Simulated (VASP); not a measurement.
# CrRh (P-6m2) in VASP: notebook, part 2 of 2

VASP 6.6.1. Earlier steps stand in the parts before.

## Step 3: Single point, r2SCAN+D3(BJ), collinear spin, ferromagnetic start

This run uses another cell than the first one, of 12.01 Å³/atom.

File POSCAR:

```
CrRh
1.0
    2.5996886364      0.0000000000      0.0000000000
   -1.2998443182      2.2513963982      0.0000000000
    0.0000000000      0.0000000000      4.1037276771
Cr Rh
1 1
Direct
    0.6666666667      0.3333333333      0.5000000000
    0.3333333333      0.6666666667      0.0000000000
```

File INCAR.step1:

```
SYSTEM = CrRh
PREC     = Accurate       ! precision mode
ENCUT    = 550            ! plane-wave cutoff, eV
ISMEAR   = 0              ! smearing method
SIGMA    = 0.1            ! smearing width, eV
LREAL    = .False.        ! projectors in reciprocal space
LASPH    = .True.         ! aspherical terms in the spheres
NELM     = 200            ! most SCF steps
ISPIN    = 2              ! spin polarisation
MAGMOM   = 3 0            ! initial moments
LMAXMIX  = 4              ! l up to which the mixer works
NBANDS   = 24             ! bands
GGA      = PE             ! functional
ALGO     = Normal         ! electronic algorithm
EDIFF    = 1E-5           ! SCF threshold, eV
LWAVE    = .True.         ! write WAVECAR
LCHARG   = .False.        ! write CHGCAR
GGA_COMPAT= .False.
```

File INCAR.step2:

```
SYSTEM = CrRh
PREC     = Accurate       ! precision mode
ENCUT    = 550            ! plane-wave cutoff, eV
EDIFF    = 1E-6           ! SCF threshold, eV
ISMEAR   = 0              ! smearing method
SIGMA    = 0.1            ! smearing width, eV
LREAL    = .False.        ! projectors in reciprocal space
LASPH    = .True.         ! aspherical terms in the spheres
NELM     = 200            ! most SCF steps
ALGO     = Normal         ! electronic algorithm
ISIF     = 2              ! what is computed and relaxed
LWAVE    = .False.        ! write WAVECAR
LCHARG   = .False.        ! write CHGCAR
ISPIN    = 2              ! spin polarisation
MAGMOM   = 3 0            ! initial moments
LORBIT   = 11             ! projections on sites
LMAXMIX  = 4              ! l up to which the mixer works
METAGGA  = R2SCAN         ! meta-GGA
LMIXTAU  = .True.       
IVDW     = 12             ! dispersion correction
VDW_S6   = 1.0          
VDW_S8   = 0.78981345   
VDW_A1   = 0.49484001   
VDW_A2   = 5.73083694   
NBANDS   = 24             ! bands
ISTART   = 1            
GGA_COMPAT= .False.
```

File KPOINTS:

```
Automatic mesh
0
Gamma
  12 12 7
  0 0 0
```

Potentials or basis: VASP PAW PBE potentials, release 64 (Cr_pv, Rh_pv).

The run is started by

```console
$ cat potpaw_PBE.64/Cr_pv/POTCAR potpaw_PBE.64/Rh_pv/POTCAR > POTCAR
$ cp INCAR.step1 INCAR
$ mpirun -np 1 vasp_std > vasp.out
$ cp INCAR.step2 INCAR
$ mpirun -np 1 vasp_std > vasp.out
```

OUTCAR:

```text
SYSTEM = CrRh
   PREC = Accurate
   ENCUT = 550
   EDIFF = 1E-6
   ISMEAR = 0
   LREAL = .False.
   LASPH = .True.
   NELM = 200
   ISIF = 2
   ISPIN = 2
   LORBIT = 11
   METAGGA = R2SCAN
   IVDW = 12
   ISTART = 1
 IVDW          = 12

 ion  position               nearest neighbor table
   1  0.667  0.333  0.500-   2 2.54   2 2.54   2 2.54   2 2.54   2 2.54   2 2.54
   2  0.333  0.667  0.000-   1 2.54   1 2.54   1 2.54   1 2.54   1 2.54   1 2.54

  LATTYP: Found a hexagonal cell.
 ALAT       =     2.5996886364
 C/A-ratio  =     1.5785458380

  Lattice vectors:

 A1 = (   2.5996886364,   0.0000000000,   0.0000000000)
 A2 = (  -1.2998443182,   2.2513963982,   0.0000000000)
 A3 = (   0.0000000000,   0.0000000000,   4.1037276771)

Analysis of symmetry for initial positions (statically):
=====================================================================
 Subroutine PRICEL returns:
 Original cell was already a primitive cell.

 Routine SETGRP: Setting up the symmetry group for a
 hexagonal supercell.

 Subroutine GETGRP returns: Found 12 space group operations
 (whereof 12 operations were pure point group operations)
 out of a pool of 24 trial point group operations.

The static configuration has the point symmetry D_3h.

Analysis of symmetry for dynamics (positions and initial velocities):
=====================================================================
 Subroutine PRICEL returns:
 Original cell was already a primitive cell.

 Routine SETGRP: Setting up the symmetry group for a
 hexagonal supercell.

 Subroutine GETGRP returns: Found 12 space group operations
 (whereof 12 operations were pure point group operations)
 out of a pool of 24 trial point group operations.

The dynamic configuration has the point symmetry D_3h.

Analysis of structural, dynamic, and magnetic symmetry:
=====================================================================
 Subroutine PRICEL returns:
 Original cell was already a primitive cell.

[... 150 lines left out ...]
  ext. energy  EPLUGINS =         0.00000000
  ---------------------------------------------------
  free energy    TOTEN  =       -38.85844296 eV

  energy without entropy =      -38.84839618  energy(sigma->0) =      -38.85341957

 E-fermi :  12.2962     XC(G=0): -15.4957

 val. band max:       12.2925979414   @ k =   0.3333   0.1667   0.4286
 cond. band min:      12.3056951624   @ k =   0.1667   0.0833   0.1429
 fundamental gap:      0.0130972210
 Fermi energy:        12.2962400119

 spin component 1

 k-point     1 :       0.0000    0.0000    0.0000
  band No.  band energies     occupation
      1     -36.2965      1.00000
      2     -35.7486      1.00000
      3     -35.7486      1.00000
      4     -32.3913      1.00000
      5     -31.9972      1.00000
      6     -31.9972      1.00000
[... 637 lines left out ...]
     23      29.5596      0.00000
     24      29.6205      0.00000

 [... further k-points ...]

 spin component 2

 k-point     1 :       0.0000    0.0000    0.0000
  band No.  band energies     occupation
      1     -36.2965      1.00000
      2     -35.7486      1.00000
      3     -35.7486      1.00000
      4     -32.3910      1.00000
      5     -31.9970      1.00000
      6     -31.9970      1.00000
[... 637 lines left out ...]
     23      29.5596      0.00000
     24      29.6205      0.00000

 [... further k-points ...]

------------------------ aborting loop because EDIFF is reached ----------------------------------------

 Edisp (eV)   -0.56595

 E8    (eV) :    -0.1995

  FORCE on cell =-STRESS in cart. coord.  units (eV):
  Direction    XX          YY          ZZ          XY          YZ          ZX
  --------------------------------------------------------------------------------------
  -------------------------------------------------------------------------------------
  Total       1.78697     1.78697     1.93599     0.00000     0.00000    -0.00000
  in kB     119.20005   119.20005   129.14027     0.00000     0.00000    -0.00000
  external pressure =      122.51 kB  Pullay stress =        0.00 kB

 VOLUME and BASIS-vectors are now :
 -----------------------------------------------------------------------------
  energy-cutoff  :      550.00
  volume of cell :       24.02
      direct lattice vectors                 reciprocal lattice vectors
     2.599688636  0.000000000  0.000000000     0.384661450  0.222084392  0.000000000
    -1.299844318  2.251396398  0.000000000     0.000000000  0.444168784  0.000000000
     0.000000000  0.000000000  4.103727677     0.000000000  0.000000000  0.243680887

 POSITION                                       TOTAL-FORCE (eV/Angst)
 -----------------------------------------------------------------------------------
      1.29984      0.75047      2.05186         0.000000      0.000000      0.000000
     -0.00000      1.50093      0.00000         0.000000      0.000000      0.000000
 -----------------------------------------------------------------------------------
    total drift:                               -0.000000      0.000000      0.000000

  FREE ENERGIE OF THE ION-ELECTRON SYSTEM (eV)
  ---------------------------------------------------
  free  energy   TOTEN  =       -39.4243913605 eV

  energy  without entropy=      -39.4143445781  energy(sigma->0) =      -39.41936797

 total charge

# of ion       s       p       d       tot
------------------------------------------
    1        0.678   6.376   4.176  11.231
    2        0.502   6.407   7.186  14.095
--------------------------------------------------
tot          1.180  12.784  11.363  25.326

 magnetization (x)

# of ion       s       p       d       tot
------------------------------------------
    1        0.000   0.000   0.000   0.000
    2       -0.000   0.000  -0.000  -0.000
--------------------------------------------------
tot          0.000   0.000   0.000   0.000
```

It took 4.1 min on 1 thread of Intel Xeon Platinum 8488C (Sapphire Rapids), shared host; peak memory 0.21 GiB.

What came out:

| Quantity | Value |
| --- | --- |
| Free energy | -39.4244 eV |
| Pressure | 12.3 GPa |
| Net moment | 0.00 μB per cell |
| Valence electrons inside the program's atomic spheres | Cr 11.23; Rh 14.10 |
| Dispersion energy per atom | -0.283 eV |

Stress tensor (GPa, compression positive):
```
11.92  0.00  0.00
 0.00 11.92  0.00
 0.00  0.00 12.91
```

Caveat: the cell stands under pressure; the PAW data sets were made with another functional, which shifts forces and pressure a little.

## Step 4: Single point, r2SCAN+D3(BJ), collinear spin, ferromagnetic start

This run uses another cell than the first one, of 12.53 Å³/atom.

File POSCAR:

```
CrRh
1.0
    2.6368320637      0.0000000000      0.0000000000
   -1.3184160319      2.2835635499      0.0000000000
    0.0000000000      0.0000000000      4.1623602798
Cr Rh
1 1
Direct
    0.6666666667      0.3333333333      0.5000000000
    0.3333333333      0.6666666667      0.0000000000
```

File INCAR.step1:

```
SYSTEM = CrRh
  PREC = Accurate
  ENCUT = 550
  ISMEAR = 0
  SIGMA = 0.1
  LREAL = .FALSE.
  LASPH = .TRUE.
  NELM = 200
  ISPIN = 2
  MAGMOM = 3 0
  LMAXMIX = 4
  NBANDS = 24
  GGA = PE
  ALGO = Normal
  EDIFF = 1E-5
  LWAVE = .TRUE.
  LCHARG = .FALSE.
  GGA_COMPAT = .FALSE.
```

File INCAR.step2:

```
SYSTEM = CrRh
  PREC = Accurate
  ENCUT = 550
  EDIFF = 1E-6
  ISMEAR = 0
  SIGMA = 0.1
  LREAL = .FALSE.
  LASPH = .TRUE.
  NELM = 200
  ALGO = Normal
  ISIF = 2
  LWAVE = .FALSE.
  LCHARG = .FALSE.
  ISPIN = 2
  MAGMOM = 3 0
  LORBIT = 11
  LMAXMIX = 4
  METAGGA = R2SCAN
  LMIXTAU = .TRUE.
  IVDW = 12
  VDW_S6 = 1.0
  VDW_S8 = 0.78981345
  VDW_A1 = 0.49484001
  VDW_A2 = 5.73083694
  NBANDS = 24
  ISTART = 1
  GGA_COMPAT = .FALSE.
```

File KPOINTS:

```
regular mesh
0
G
  12 12 7
  0 0 0
```

The run is started by

```console
$ cat potpaw_PBE.64/Cr_pv/POTCAR potpaw_PBE.64/Rh_pv/POTCAR > POTCAR
$ cp INCAR.step1 INCAR
$ mpirun -np 1 vasp_std > vasp.out
$ cp INCAR.step2 INCAR
$ mpirun -np 1 vasp_std > vasp.out
```

It took 3.5 min on 1 thread of Intel Xeon Platinum 8488C (Sapphire Rapids), shared host; peak memory 0.22 GiB.

The run converged. Its results:

```
Free energy                                           : -39.4591 eV
Pressure                                              : -1.3 GPa
Net moment                                            : 0.00 μB per cell
Valence electrons inside the program's atomic spheres : Cr 11.15; Rh 14.01
Dispersion energy per atom                            : -0.271 eV
```

Stress tensor (GPa, compression positive):
```
-1.52  0.00  0.00
 0.00 -1.52  0.00
 0.00  0.00 -0.82
```

Levels at points of the mesh, in eV from the Fermi level:
Spin up:
```
           k point  band 12  band 13  band 14  band 15  band 16  band 17
(0.00, 0.00, 0.00)    -1.34    -1.34    -0.27    -0.27     1.00     1.57
(0.50, 0.00, 0.00)    -1.14    -0.57     0.79     1.99     2.27     3.06
```
Spin down:
| k point | band 10 | band 11 | band 12 | band 13 | band 14 | band 15 | band 16 | band 17 | band 18 | band 19 |
| --- | --- | --- | --- | --- | --- | --- | --- | --- | --- | --- |
| (0.00, 0.00, 0.00) | -3.11 | -1.38 | -1.34 | -1.34 | -0.26 | -0.26 | 1.00 | 1.57 | 1.57 | 3.15 |
| (0.50, 0.00, 0.00) | -2.65 | -1.96 | -1.14 | -0.57 | 0.79 | 1.99 | 2.27 | 3.07 | 3.66 | 5.80 |

Caveat: the PAW data sets were made with another functional, which shifts forces and pressure a little.

## Step 5: Single point, r2SCAN+D3(BJ), collinear spin, ferromagnetic start

This run uses another cell than the first one, of 13.05 Å³/atom.

File POSCAR:

```
CrRh
1.0
    2.6729575400      0.0000000000      0.0000000000
   -1.3364787700      2.3148491300      0.0000000000
    0.0000000000      0.0000000000      4.2193860000
Cr Rh
1 1
Direct
    0.6666666667      0.3333333333      0.5000000000
    0.3333333333      0.6666666667      0.0000000000
```

File INCAR.step1:

```
ALGO = Normal ; EDIFF = 1E-5
ENCUT = 550 ; GGA = PE
GGA_COMPAT = F ; ISMEAR = 0
ISPIN = 2 ; LASPH = T
LCHARG = F ; LMAXMIX = 4
LREAL = F ; LWAVE = T
MAGMOM = 3 0 ; NBANDS = 24
NELM = 200 ; PREC = Accurate
SIGMA = 0.1
```

File INCAR.step2:

```
ALGO = Normal ; EDIFF = 1E-6
ENCUT = 550 ; GGA_COMPAT = F
ISIF = 2 ; ISMEAR = 0
ISPIN = 2 ; ISTART = 1
IVDW = 12 ; LASPH = T
LCHARG = F ; LMAXMIX = 4
LMIXTAU = T ; LORBIT = 11
LREAL = F ; LWAVE = F
MAGMOM = 3 0 ; METAGGA = R2SCAN
NBANDS = 24 ; NELM = 200
PREC = Accurate ; SIGMA = 0.1
VDW_A1 = 0.49484001 ; VDW_A2 = 5.73083694
VDW_S6 = 1.0 ; VDW_S8 = 0.78981345
```

File KPOINTS:

```
k-points
0
Gamma
  12 12 7
```

Potentials or basis: VASP PAW PBE potentials, release 64 (Cr_pv, Rh_pv).

The run is started by

```console
$ cat potpaw_PBE.64/Cr_pv/POTCAR potpaw_PBE.64/Rh_pv/POTCAR > POTCAR
$ cp INCAR.step1 INCAR
$ mpirun -np 1 vasp_std > vasp.out
$ cp INCAR.step2 INCAR
$ mpirun -np 1 vasp_std > vasp.out
```

OUTCAR:

```text
EDIFF = 1E-6
   ENCUT = 550
   ISIF = 2
   ISMEAR = 0
   ISPIN = 2
   ISTART = 1
   IVDW = 12
   LASPH = T
   LORBIT = 11
   LREAL = F
   METAGGA = R2SCAN
   NELM = 200
   PREC = Accurate
 IVDW          = 12

 ion  position               nearest neighbor table
   1  0.667  0.333  0.500-   2 2.61   2 2.61   2 2.61   2 2.61   2 2.61   2 2.61
   2  0.333  0.667  0.000-   1 2.61   1 2.61   1 2.61   1 2.61   1 2.61   1 2.61

  LATTYP: Found a hexagonal cell.
 ALAT       =     2.6729575400
 C/A-ratio  =     1.5785458380

  Lattice vectors:

 A1 = (   2.6729575400,   0.0000000000,   0.0000000000)
 A2 = (  -1.3364787700,   2.3148491300,   0.0000000000)
 A3 = (   0.0000000000,   0.0000000000,   4.2193860000)

Analysis of symmetry for initial positions (statically):
=====================================================================
 Subroutine PRICEL returns:
 Original cell was already a primitive cell.

 Routine SETGRP: Setting up the symmetry group for a
 hexagonal supercell.
[... 847 lines left out ...]
      4     -33.8123      1.00000
      5     -33.4810      1.00000
      6     -33.4810      1.00000
[... 637 lines left out ...]
     23      27.4418      0.00000
     24      28.2548      0.00000

 [... further k-points ...]

------------------------ aborting loop because EDIFF is reached ----------------------------------------

 Edisp (eV)   -0.52029

 E8    (eV) :    -0.1834

  FORCE on cell =-STRESS in cart. coord.  units (eV):
  Direction    XX          YY          ZZ          XY          YZ          ZX
  --------------------------------------------------------------------------------------
  -------------------------------------------------------------------------------------
  Total      -1.97453    -1.97453    -1.90956    -0.00000    -0.00000     0.00000
  in kB    -121.17394  -121.17394  -117.18738    -0.00000    -0.00000     0.00000
  external pressure =     -119.85 kB  Pullay stress =        0.00 kB

 VOLUME and BASIS-vectors are now :
 -----------------------------------------------------------------------------
  energy-cutoff  :      550.00
  volume of cell :       26.11
      direct lattice vectors                 reciprocal lattice vectors
     2.672957540  0.000000000  0.000000000     0.374117428  0.215996798  0.000000000
    -1.336478770  2.314849130  0.000000000     0.000000000  0.431993596  0.000000000
     0.000000000  0.000000000  4.219386000     0.000000000  0.000000000  0.237001308

 POSITION                                       TOTAL-FORCE (eV/Angst)
 -----------------------------------------------------------------------------------
      1.33648      0.77162      2.10969        -0.000000      0.000000      0.000000
     -0.00000      1.54323      0.00000         0.000000     -0.000000      0.000000
 -----------------------------------------------------------------------------------
    total drift:                                0.000001     -0.000000      0.000000

  FREE ENERGIE OF THE ION-ELECTRON SYSTEM (eV)
  ---------------------------------------------------
  free  energy   TOTEN  =       -39.4151973004 eV

  energy  without entropy=      -39.4039347006  energy(sigma->0) =      -39.40956600

 total charge

# of ion       s       p       d       tot
------------------------------------------
    1        0.671   6.325   4.076  11.072
    2        0.464   6.348   7.114  13.925
--------------------------------------------------
tot          1.135  12.673  11.190  24.997

 magnetization (x)

# of ion       s       p       d       tot
------------------------------------------
    1        0.000   0.000   0.005   0.005
    2       -0.000   0.000  -0.001  -0.001
--------------------------------------------------
tot          0.000   0.000   0.004   0.004
```

It took 4.3 min on 1 thread of Intel Xeon Platinum 8488C (Sapphire Rapids), shared host; peak memory 0.22 GiB.

What came out:

```
Free energy                                           : -39.4152 eV
Pressure                                              : -12.0 GPa
Net moment                                            : 0.00 μB per cell
Valence electrons inside the program's atomic spheres : Cr 11.07; Rh 13.93
Dispersion energy per atom                            : -0.260 eV
```

Stress tensor (GPa, compression positive):
```
-12.12   0.00   0.00
  0.00 -12.12   0.00
  0.00   0.00 -11.72
```

Levels at points of the mesh, in eV from the Fermi level:
Spin up:
```
           k point  band 11  band 12  band 13  band 14  band 15  band 16  band 17  band 18
(0.00, 0.00, 0.00)    -1.30    -1.28    -1.28    -0.25    -0.25     0.96     1.48     1.48
(0.50, 0.00, 0.00)    -1.89    -1.08    -0.55     0.72     1.87     2.13     2.98     3.47
```
Spin down:
| k point | band 10 | band 11 | band 12 | band 13 | band 14 | band 15 | band 16 | band 17 | band 18 | band 19 |
| --- | --- | --- | --- | --- | --- | --- | --- | --- | --- | --- |
| (0.00, 0.00, 0.00) | -2.93 | -1.30 | -1.28 | -1.28 | -0.24 | -0.24 | 0.96 | 1.49 | 1.49 | 3.09 |
| (0.50, 0.00, 0.00) | -2.51 | -1.89 | -1.08 | -0.54 | 0.71 | 1.87 | 2.14 | 2.99 | 3.47 | 5.52 |

Caveat: the cell stands under tension; the PAW data sets were made with another functional, which shifts forces and pressure a little.
